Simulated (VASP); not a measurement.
# CdPd (P4/mmm) in VASP: single point with PBEsol

Aim: the single point of CdPd with PBEsol.

Everything below comes from runs of VASP 6.6.1. Logs are shortened: lines on timing, memory, paths and dates and some standing lists are left out, and cuts for length are marked.

## (1) The cell of the first run

It takes space group P4/mmm (No. 123, tetragonal). Conventional cell: a = 3.149 Å, b = 3.149 Å, c = 3.631 Å, α = 90.00°, β = 90.00°, γ = 90.00°. Within 3.8 Å of Cd (site symmetry 4/mmm) lie 8 Pd at 2.87 Å and 6 Cd at 3.15 to 3.63 Å. Within 3.8 Å of Pd (site symmetry 4/mmm) lie 8 Cd at 2.87 Å and 6 Pd at 3.15 to 3.63 Å.

## (2) Single point, PBEsol (strain +0.0400 x Voigt [1, 1, 0, 0, 0, 0])

INCAR reads:

```
SYSTEM = CdPd
PREC = Accurate
ENCUT = 520
EDIFF = 1E-6
ISMEAR = 0
SIGMA = 0.15
LREAL = .FALSE.
LASPH = .TRUE.
NELM = 100
ALGO = Fast
ISIF = 2
LWAVE = .FALSE.
LCHARG = .TRUE.
GGA = PS
LELF = .TRUE.
LVHAR = .TRUE.
NBANDS = 18
```

KPOINTS reads:

```
Automatic mesh
0
G
  16 16 14
  0 0 0
```

POSCAR reads:

```
CdPd
1.0
    3.1487040000      0.0000000000      0.0000000000
    0.0000000000      3.1487040000      0.0000000000
    0.0000000000      0.0000000000      3.6310000000
Cd Pd
1 1
Direct
    0.0000000000      0.0000000000      0.0000000000
    0.5000000000      0.5000000000      0.5000000000
```

Potentials or basis: VASP PAW PBE potentials, release 64 (Cd, Pd).

Run with:

```
cat potpaw_PBE.64/Cd/POTCAR potpaw_PBE.64/Pd/POTCAR > POTCAR
mpirun -np 1 vasp_std > vasp.out
```

OUTCAR:

```text
SYSTEM = CdPd
   PREC = Accurate
   ENCUT = 520
   EDIFF = 1E-6
   ISMEAR = 0
   LREAL = .FALSE.
   LASPH = .TRUE.
   NELM = 100
   ISIF = 2
   GGA = PS

 ion  position               nearest neighbor table
   1  0.000  0.000  0.000-   2 2.87   2 2.87   2 2.87   2 2.87   2 2.87   2 2.87   2 2.87   2 2.87

   2  0.500  0.500  0.500-   1 2.87   1 2.87   1 2.87   1 2.87   1 2.87   1 2.87   1 2.87   1 2.87

  LATTYP: Found a simple tetragonal cell.
 ALAT       =     3.1487040000
 C/A-ratio  =     1.1531728610

  Lattice vectors:

 A1 = (   3.1487040000,   0.0000000000,   0.0000000000)
 A2 = (   0.0000000000,   3.1487040000,   0.0000000000)
 A3 = (   0.0000000000,   0.0000000000,   3.6310000000)

Analysis of symmetry for initial positions (statically):
=====================================================================
 Subroutine PRICEL returns:
 Original cell was already a primitive cell.

 Routine SETGRP: Setting up the symmetry group for a
 simple tetragonal supercell.

 Subroutine GETGRP returns: Found 16 space group operations
 (whereof 16 operations were pure point group operations)
 out of a pool of 16 trial point group operations.

The static configuration has the point symmetry D_4h.

Analysis of symmetry for dynamics (positions and initial velocities):
=====================================================================
 Subroutine PRICEL returns:
 Original cell was already a primitive cell.

 Routine SETGRP: Setting up the symmetry group for a
 simple tetragonal supercell.

 Subroutine GETGRP returns: Found 16 space group operations
 (whereof 16 operations were pure point group operations)
 out of a pool of 16 trial point group operations.

The dynamic configuration has the point symmetry D_4h.

 Subroutine INISYM returns: Found 16 space group operations
 (whereof 16 operations are pure point group operations),
 and found     1 'primitive' translations

----------------------------------------------------------------------------------------

                                     Primitive cell

  volume of cell :      35.9990

  direct lattice vectors                    reciprocal lattice vectors
     3.148704000  0.000000000  0.000000000     0.317590983  0.000000000  0.000000000
     0.000000000  3.148704000  0.000000000     0.000000000  0.317590983  0.000000000
     0.000000000  0.000000000  3.631000000     0.000000000  0.000000000  0.275406224

  length of vectors
     3.148704000  3.148704000  3.631000000     0.317590983  0.317590983  0.275406224

  position of ions in fractional coordinates (direct lattice)
     0.000000000  0.000000000  0.000000000
     0.500000000  0.500000000  0.500000000

  ion indices of the primitive-cell ions
   primitive index   ion index
                 1           1
                 2           2

----------------------------------------------------------------------------------------

 KPOINTS: Automatic mesh

Automatic generation of k-mesh.
 Grid dimensions read from file:
 generate k-points for:   16   16   14

 Generating k-lattice:

  Cartesian coordinates                     Fractional coordinates (reciprocal lattice)
     0.019849436  0.000000000  0.000000000     0.062500000  0.000000000  0.000000000
     0.000000000  0.019849436  0.000000000     0.000000000  0.062500000  0.000000000
     0.000000000  0.000000000  0.019671873     0.000000000  0.000000000  0.071428571

  Length of vectors
     0.019849436  0.019849436  0.019671873

  Shift w.r.t. Gamma in fractional coordinates (k-lattice)
     0.000000000  0.000000000  0.000000000

 Subroutine IBZKPT returns following result:
 ===========================================

 Found    360 irreducible k-points:

 Following reciprocal coordinates:
            Coordinates               Weight
  0.000000  0.000000  0.000000      1.000000
  0.062500  0.000000  0.000000      4.000000
  0.125000  0.000000  0.000000      4.000000
  0.187500  0.000000  0.000000      4.000000
  0.250000  0.000000  0.000000      4.000000
  0.312500  0.000000  0.000000      4.000000
[... 16 lines left out ...]
  0.437500  0.125000  0.000000      8.000000
  0.500000  0.125000  0.000000      4.000000
 [... further k-points ...]
   k-points           NKPTS =    360   k-points in BZ     NKDIM =    360   number of bands    NBANDS=     18
   number of dos      NEDOS =    301   number of ions     NIONS =      2
   total plane-waves  NPLWV =  16128
   dimension x,y,z NGX =    24 NGY =   24 NGZ =   28
   dimension x,y,z NGXF=    48 NGYF=   48 NGZF=   56
   ions per type =               1   1
   NGX,Y,Z   is equivalent  to a cutoff of  12.67, 12.67, 12.82 a.u.
   NGXF,Y,Z  is equivalent  to a cutoff of  25.34, 25.34, 25.64 a.u.
 SYSTEM =  CdPd
   PREC   = accura    normal or accurate (medium, high low for compatibility)
   ISTART =      0    job   : 0-new  1-cont  2-samecut
   ICHARG =      2    charge: 1-file 2-atom 10-const
   ISPIN  =      1    spin polarized calculation?
   LNONCOLLINEAR =      F non collinear calculations
   LSORBIT =      F    spin-orbit coupling
   LASPH  =      T    aspherical Exc in radial PAW
   ENCUT  =  520.0 eV  38.22 Ry    6.18 a.u.   5.85  5.85  6.75*2*pi/ulx,y,z
   NELM   =    100;   NELMIN=  2; NELMDL= -5     # of ELM steps
   EDIFF  = 0.1E-05   stopping-criterion for ELM
   LREAL  =      F    real-space projection
   EDIFFG = 0.1E-04   stopping-criterion for IOM
   NSW    =      0    number of steps for IOM
   IBRION =     -1    ionic relax: 0-MD 1-quasi-New 2-CG
   NFREE  =      0    steps in history (QN), initial steepest desc. (CG)
   ISIF   =      2    stress and relaxation
   ISYM   =      2    0-nonsym 1-usesym 2-fastsym
   POTIM  = 0.5000    time-step for ionic-motion
   TEBEG  =    0.0;   TEEND  =   0.0 temperature during run
   PSTRESS=    0.0 pullay stress
   NELECT =      22.0000    total number of electrons
   NUPDOWN=      -1.0000    fix difference up-down
   EMIN   =  10.00;   EMAX   =-10.00  energy-range for DOS
   EFERMI =   0.00;   METHOD = LEGACY
   ISMEAR =     0;   SIGMA  =   0.15  broadening in eV -4-tet -1-fermi 0-gaus
   EFERMI_NEDOS =   21; number of points for ismear=-14 and -15
   IALGO  =     68    algorithm
   IMIX   =      4    mixing-type and parameters
     AMIX     =   0.40;   BMIX     =  1.00
     AMIX_MAG =   1.60;   BMIX_MAG =  1.00
  volume/ion in A,a.u.               =      18.00       121.47
  Fermi-wavevector in a.u.,A,eV,Ry     =   1.389267  2.625334 26.260102  1.930063
  Thomas-Fermi vector in A             =   2.513314
   LORBIT       =      0    0 simple, 1 ext, 2 COOP (PROOUT), +10 PAW based schemes
   GGA     = PS    functional components
   LHFCALC =     F    Hartree Fock is set to
   AEXX    =    0.0000 exact exchange contribution
   IVDW    =     0    specifies the selected vdW correction
   LEPSILON=     F    determine dielectric tensor
   LRPA    =     F    only Hartree local field effects (RPA)
 non-spin polarized calculation
 RMM-DIIS sequential band-by-band and
 Gauss-broadening in eV      SIGMA  =   0.15
  energy-cutoff  :      520.00
  volume of cell :       36.00
 maximum number of plane-waves:      1000
 NGX is ok and might be reduce to    24
   NGX = 11   NGY = 11   NGZ = 13

 number of electron      22.0000018 magnetization

 Free energy of the ion-electron system (eV)
  ---------------------------------------------------
  ext. energy  EPLUGINS =         0.00000000
  ---------------------------------------------------
  free energy    TOTEN  =        -7.89884100 eV

  energy without entropy =       -7.89038161  energy(sigma->0) =       -7.89461130

 E-fermi :   5.3722     XC(G=0): -12.1788

 val. band max:        5.3715969396   @ k =   0.5000   0.0625   0.0000
 cond. band min:       5.3837648246   @ k =   0.5000   0.1250   0.4286
 fundamental gap:      0.0121678850
 Fermi energy:         5.3722004132

 k-point     1 :       0.0000    0.0000    0.0000
  band No.  band energies     occupation
      1      -3.6371      2.00000
      2      -3.4875      2.00000
      3      -2.7947      2.00000
      4      -2.7947      2.00000
      5      -2.7518      2.00000
      6      -2.6296      2.00000
[... 10 lines left out ...]
     17      18.9037      0.00000
     18      21.7364      0.00000

 k-point     2 :       0.0625    0.0000    0.0000
  band No.  band energies     occupation
      1      -3.6173      2.00000
      2      -3.4675      2.00000
      3      -2.8064      2.00000
      4      -2.7899      2.00000
      5      -2.6875      2.00000
      6      -2.6404      2.00000
[... 10 lines left out ...]
     17      19.4605      0.00000
     18      21.7546      0.00000

 k-point     3 :       0.1250    0.0000    0.0000
  band No.  band energies     occupation
      1      -3.5704      2.00000
      2      -3.4051      2.00000
      3      -2.8396      2.00000
      4      -2.7762      2.00000
      5      -2.6707      2.00000
      6      -2.4904      2.00000
[... 10 lines left out ...]
     17      20.9018      0.00000
     18      21.7220      0.00000

 k-point     4 :       0.1875    0.0000    0.0000
  band No.  band energies     occupation
      1      -3.5163      2.00000
      2      -3.3045      2.00000
      3      -2.8888      2.00000
      4      -2.7555      2.00000
      5      -2.7158      2.00000
      6      -2.1533      2.00000
[... 375 lines left out ...]
      4      -2.9462      2.00000
      5      -2.7707      2.00000
      6      -0.0983      2.00000
[... 10 lines left out ...]
     17      18.1743      0.00000
     18      18.4853      0.00000

 k-point    23 :       0.4375    0.1250    0.0000
  band No.  band energies     occupation
      1      -3.2343      2.00000
      2      -3.1050      2.00000
      3      -3.0300      2.00000
      4      -2.8816      2.00000
      5      -2.7655      2.00000
      6       0.6326      2.00000
[... 10 lines left out ...]
     17      16.9546      0.00000
     18      17.8878      0.00000

 k-point    24 :       0.5000    0.1250    0.0000
  band No.  band energies     occupation
      1      -3.2248      2.00000
      2      -3.1166      2.00000
      3      -3.0425      2.00000
      4      -2.8592      2.00000
      5      -2.7637      2.00000
      6       1.1497      2.00000
[... 10 lines left out ...]
     17      16.0407      0.00000
     18      17.6473      0.00000

 [... further k-points ...]

------------------------ aborting loop because EDIFF is reached ----------------------------------------

  FORCE on cell =-STRESS in cart. coord.  units (eV):
  Direction    XX          YY          ZZ          XY          YZ          ZX
  --------------------------------------------------------------------------------------
  -------------------------------------------------------------------------------------
  Total       -2.0868170     -2.0868170     -1.8490560      0.0000000     -0.0000000      0.0000000
  in kB      -92.8763241    -92.8763241    -82.2944849      0.0000000     -0.0000000      0.0000000
  external PRESSURE =     -89.3490444 kB  Pullay stress =       0.0000000 kB

 VOLUME and BASIS-vectors are now :
 -----------------------------------------------------------------------------
  energy-cutoff  :      520.00
  volume of cell :       36.00
      direct lattice vectors                 reciprocal lattice vectors
     3.148704000  0.000000000  0.000000000     0.317590983  0.000000000  0.000000000
     0.000000000  3.148704000  0.000000000     0.000000000  0.317590983  0.000000000
     0.000000000  0.000000000  3.631000000     0.000000000  0.000000000  0.275406224

 POSITION                                       TOTAL-FORCE (eV/Angst)
 -----------------------------------------------------------------------------------
      0.00000      0.00000      0.00000         0.000000      0.000000      0.000000
      1.57435      1.57435      1.81550         0.000000      0.000000      0.000000
 -----------------------------------------------------------------------------------
    total drift:                                0.000000      0.000000     -0.000000

  FREE ENERGIE OF THE ION-ELECTRON SYSTEM (eV)
  ---------------------------------------------------
  free  energy   TOTEN  =        -7.8988410014 eV

  energy  without entropy=       -7.8903816061  energy(sigma->0) =       -7.89461130
```

Run time: 6.2 min. Hardware: 1 thread of AMD EPYC 7R13, shared host; peak memory 0.32 GiB.

Results:

| Property | Result |
| --- | --- |
| Free energy | -7.8988 eV |
| Pressure | -8.9 GPa |
| Band gap on the k mesh | zero (band 11 reaches 8.72 eV, above the bottom of band 12 at 4.00 eV) |

Levels at points of the mesh, in eV from the Fermi level:
```
           k point  band 9  band 10  band 11  band 12  band 13  band 14
(0.00, 0.00, 0.00)   -1.65    -1.65    -1.45     3.60     7.42     7.42
(0.50, 0.00, 0.00)   -3.00    -2.32    -1.82    -0.01    10.12    10.14
(0.50, 0.50, 0.00)   -2.02    -0.95    -0.09    -0.09     4.00     4.63
(0.00, 0.00, 0.50)   -2.28    -2.28    -1.54    -1.37    12.04    12.04
(0.50, 0.00, 0.50)   -1.71    -1.37    -1.05    -0.61     2.89     3.36
(0.50, 0.50, 0.50)   -1.45    -0.94     3.27     5.27     5.27     5.47
```

Caveat: the cell differs from its parent crystal (strain +0.0400 x Voigt [1, 1, 0, 0, 0, 0]); the PAW data sets were made with another functional, which shifts forces and pressure a little.
